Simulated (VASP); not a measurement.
# SiTe2 (I4/mmm) in VASP: further runs

SiTe2 is run at these levels: PBE; tasks: single point, relaxation of cell and atoms.

Program: VASP 6.6.1. These are calculated values, not measurements. Logs are shortened: lines on timing, memory, paths and dates and some standing lists are left out, and cuts for length are marked.

### 1 The cell of the first run

Symmetry: I4/mmm, No. 139, tetragonal system. The conventional cell has a = 3.640 Å, b = 3.640 Å, c = 11.258 Å, α = 90.00°, β = 90.00°, γ = 90.00°. Within 4.1 Å of Si (site symmetry 4/mmm) lie 10 Te at 3.04 to 4.01 Å and 4 Si at 3.64 Å. Te (site symmetry 4mm) has 5 Si at 3.04 to 4.01 Å and 9 Te at 3.25 to 3.64 Å within 4.1 Å.

The cell was built from a structure type or drawn by symmetry, and may not be a known phase.

### 2 Single point, PBE

Input file INCAR:

```
SYSTEM = SiTe2
PREC = Accurate
ENCUT = 520
EDIFF = 1E-6
ISMEAR = 0
SIGMA = 0.1
LREAL = .False.
LASPH = .True.
NELM = 100
ALGO = Normal
ISIF = 2
LWAVE = .False.
LCHARG = .False.
GGA = PE
NBANDS = 15
```

Input file KPOINTS:

```
regular mesh
0
Gamma
  18 18 18
  0 0 0
```

Input file POSCAR:

```
SiTe2
1.0
   -1.8200786006      1.8200786006      5.6290090210
    1.8200786006     -1.8200786006      5.6290090210
    1.8200786006      1.8200786006     -5.6290090210
Si Te
1 2
Direct
    0.0000000000      0.0000000000      0.0000000000
    0.6442183929      0.6442183929      0.0000000000
    0.3557816071      0.3557816071      0.0000000000
```

Potentials or basis: VASP PAW PBE potentials, release 64 (Si, Te).

Started as:

```console
$ cat potpaw_PBE.64/Si/POTCAR potpaw_PBE.64/Te/POTCAR > POTCAR
$ mpirun -np 1 vasp_std > vasp.out
```

OUTCAR:

```text
SYSTEM = SiTe2
   PREC = Accurate
   ENCUT = 520
   EDIFF = 1E-6
   ISMEAR = 0
   LREAL = .False.
   LASPH = .True.
   NELM = 100
   ISIF = 2
   GGA = PE

 ion  position               nearest neighbor table
   1  0.000  0.000  0.000-   2 3.04   2 3.04   2 3.04   3 3.04   2 3.04   3 3.04   3 3.04   3 3.04

   2  0.644  0.644  0.000-   1 3.04   1 3.04   1 3.04   1 3.04   3 3.25   3 3.51   3 3.51   3 3.51
                             3 3.51
   3  0.356  0.356  0.000-   1 3.04   1 3.04   1 3.04   1 3.04   2 3.25   2 3.51   2 3.51   2 3.51
                             2 3.51

  LATTYP: Found a body centered tetragonal cell.
 ALAT       =     3.6401572012
 C/A-ratio  =     3.0927285333

  Lattice vectors:

 A1 = (  -1.8200786006,   1.8200786006,   5.6290090210)
 A2 = (   1.8200786006,  -1.8200786006,   5.6290090210)
 A3 = (   1.8200786006,   1.8200786006,  -5.6290090210)

Analysis of symmetry for initial positions (statically):
=====================================================================
 Subroutine PRICEL returns:
 Original cell was already a primitive cell.

 Routine SETGRP: Setting up the symmetry group for a
 body centered tetragonal supercell.

 Subroutine GETGRP returns: Found 16 space group operations
 (whereof 16 operations were pure point group operations)
 out of a pool of 16 trial point group operations.

The static configuration has the point symmetry D_4h.

Analysis of symmetry for dynamics (positions and initial velocities):
=====================================================================
 Subroutine PRICEL returns:
 Original cell was already a primitive cell.

 Routine SETGRP: Setting up the symmetry group for a
 body centered tetragonal supercell.

 Subroutine GETGRP returns: Found 16 space group operations
 (whereof 16 operations were pure point group operations)
 out of a pool of 16 trial point group operations.

The dynamic configuration has the point symmetry D_4h.

 Subroutine INISYM returns: Found 16 space group operations
 (whereof 16 operations are pure point group operations),
 and found     1 'primitive' translations

----------------------------------------------------------------------------------------

                                     Primitive cell

  volume of cell :      74.5886

  direct lattice vectors                    reciprocal lattice vectors
    -1.820078601  1.820078601  5.629009021     0.000000000  0.274713411  0.088825582
     1.820078601 -1.820078601  5.629009021     0.274713411  0.000000000  0.088825582
     1.820078601  1.820078601 -5.629009021     0.274713411  0.274713411  0.000000000

[... 94 lines left out ...]
   TEBEG  =    0.0;   TEEND  =   0.0 temperature during run
   PSTRESS=    0.0 pullay stress
   NELECT =      16.0000    total number of electrons
   NUPDOWN=      -1.0000    fix difference up-down
   EMIN   =  10.00;   EMAX   =-10.00  energy-range for DOS
   EFERMI =   0.00;   METHOD = LEGACY
   ISMEAR =     0;   SIGMA  =   0.10  broadening in eV -4-tet -1-fermi 0-gaus
   EFERMI_NEDOS =   21; number of points for ismear=-14 and -15
   IALGO  =     38    algorithm
   IMIX   =      4    mixing-type and parameters
     AMIX     =   0.40;   BMIX     =  1.00
     AMIX_MAG =   1.60;   BMIX_MAG =  1.00
  volume/ion in A,a.u.               =      24.86       167.78
  Fermi-wavevector in a.u.,A,eV,Ry     =   0.979996  1.851923 13.066915  0.960391
  Thomas-Fermi vector in A             =   2.110892
   LORBIT       =      0    0 simple, 1 ext, 2 COOP (PROOUT), +10 PAW based schemes
   GGA     = PE    functional components
   LHFCALC =     F    Hartree Fock is set to
   AEXX    =    0.0000 exact exchange contribution
   IVDW    =     0    specifies the selected vdW correction
   LEPSILON=     F    determine dielectric tensor
   LRPA    =     F    only Hartree local field effects (RPA)
 non-spin polarized calculation
 Gauss-broadening in eV      SIGMA  =   0.10
  energy-cutoff  :      520.00
  volume of cell :       74.59
 maximum number of plane-waves:      2037
 NGX is ok and might be reduce to    48
   NGX = 23   NGY = 23   NGZ = 23

 number of electron      16.0000000 magnetization

 Free energy of the ion-electron system (eV)
  ---------------------------------------------------
  ext. energy  EPLUGINS =         0.00000000
  ---------------------------------------------------
  free energy    TOTEN  =       -10.41443916 eV

  energy without entropy =      -10.40620382  energy(sigma->0) =      -10.41032149

 E-fermi :   7.9097     XC(G=0): -10.1443

 val. band max:        7.9087808075   @ k =  -0.1667   0.2778   0.1111
 cond. band min:       7.9097453866   @ k =  -0.1667  -0.4444   0.0556
 fundamental gap:      0.0009645791
 Fermi energy:         7.9096749922

 k-point     1 :       0.0000    0.0000    0.0000
  band No.  band energies     occupation
      1      -5.9090      2.00000
      2      -2.8795      2.00000
      3       0.3397      2.00000
      4       5.6664      2.00000
      5       6.3883      2.00000
      6       6.3883      2.00000
      7       7.0234      2.00000
      8       7.0234      2.00000
      9       7.1012      2.00000
     10      11.3043      0.00000
     11      12.2590      0.00000
     12      12.6861      0.00000
     13      12.9310      0.00000
     14      12.9310      0.00000
[... 401 lines left out ...]
      2      -2.7438      2.00000
      3       0.7386      2.00000
      4       2.9269      2.00000
      5       4.1915      2.00000
      6       6.2554      2.00000
      7       7.2164      2.00000
      8       8.4819      0.00000
      9       9.1736      0.00000
     10      10.5246      0.00000
     11      11.3143      0.00000
     12      11.8741      0.00000
     13      13.7551      0.00000
     14      14.8790      0.00000
     15      15.5353      0.00000

 [... further k-points ...]
[... 5 lines left out ...]
  --------------------------------------------------------------------------------------
  -------------------------------------------------------------------------------------
  Total       -0.0078110     -0.0078110     -0.0210061      0.0000000      0.0000000      0.0000000
  in kB       -0.1677815     -0.1677815     -0.4512149      0.0000000      0.0000000      0.0000000
  external PRESSURE =      -0.2622593 kB  Pullay stress =       0.0000000 kB

 VOLUME and BASIS-vectors are now :
 -----------------------------------------------------------------------------
  energy-cutoff  :      520.00
  volume of cell :       74.59
      direct lattice vectors                 reciprocal lattice vectors
    -1.820078601  1.820078601  5.629009021     0.000000000  0.274713411  0.088825582
     1.820078601 -1.820078601  5.629009021     0.274713411  0.000000000  0.088825582
     1.820078601  1.820078601 -5.629009021     0.274713411  0.274713411  0.000000000

 POSITION                                       TOTAL-FORCE (eV/Angst)
 -----------------------------------------------------------------------------------
      0.00000      0.00000      0.00000         0.000000      0.000000     -0.000000
      0.00000      0.00000      7.25262        -0.000000     -0.000000      0.003009
      0.00000      0.00000      4.00540         0.000000      0.000000     -0.003009
 -----------------------------------------------------------------------------------
    total drift:                                0.000000     -0.000000      0.000000

  FREE ENERGIE OF THE ION-ELECTRON SYSTEM (eV)
  ---------------------------------------------------
  free  energy   TOTEN  =       -10.4144391608 eV

  energy  without entropy=      -10.4062038215  energy(sigma->0) =      -10.41032149
```

OSZICAR:

```text
N       E                     dE             d eps       ncg     rms          rms(c)
DAV:   1     0.495724888412E+02    0.49572E+02   -0.58130E+03 14400   0.853E+02
DAV:   2    -0.741870043372E+01   -0.56991E+02   -0.53044E+02 19152   0.129E+02
DAV:   3    -0.104021054798E+02   -0.29834E+01   -0.29476E+01 18383   0.302E+01
DAV:   4    -0.104407358389E+02   -0.38630E-01   -0.38618E-01 18506   0.413E+00
DAV:   5    -0.104415723230E+02   -0.83648E-03   -0.83648E-03 19027   0.612E-01    0.966E+00
DAV:   6    -0.104162594613E+02    0.25313E-01   -0.40586E-02 17977   0.122E+00    0.577E+00
DAV:   7    -0.104142876872E+02    0.19718E-02   -0.23497E-02 18075   0.813E-01    0.845E-01
DAV:   8    -0.104145025279E+02   -0.21484E-03   -0.12157E-03 18355   0.207E-01    0.267E-01
DAV:   9    -0.104144434946E+02    0.59033E-04   -0.21060E-04 18110   0.801E-02    0.607E-02
DAV:  10    -0.104144401341E+02    0.33606E-05   -0.10558E-05 18621   0.205E-02    0.875E-03
DAV:  11    -0.104144391608E+02    0.97322E-06   -0.13388E-06 13642   0.681E-03
   1 F= -.10414439E+02 E0= -.10410321E+02  d E =-.823534E-02
```

stdout:

```text
POSCAR found type information on POSCAR SiTe
 POSCAR found :  2 types and       3 ions
 scaLAPACK will be used
 LDA part: xc-table for (Slater+PW92), standard interpolation
 POSCAR, INCAR and KPOINTS ok, starting setup
 FFT: planning ... GRIDC
 FFT: planning ... GRID_SOFT
 FFT: planning ... GRID
 WAVECAR not read
 entering main loop
```

It took 9.2 min on 1 thread of Intel Xeon Platinum 8488C (Sapphire Rapids), shared host; peak memory 0.7 GiB.

What came out:

```
Free energy            : -10.4144 eV
Pressure               : 0.0 GPa
Largest force          : 0.003 eV/Å
Band gap on the k mesh : zero (bands 8 and 9 overlap by 2.59 eV)
```

Forces on the atoms (eV/Å):
```
Si   0.000  0.000  0.000
Te   0.000  0.000  0.003
Te   0.000  0.000 -0.003
```

Caveat: spin-orbit coupling is left out, which moves the levels of the heavy elements.

(Part 1 of 2 ends here.)
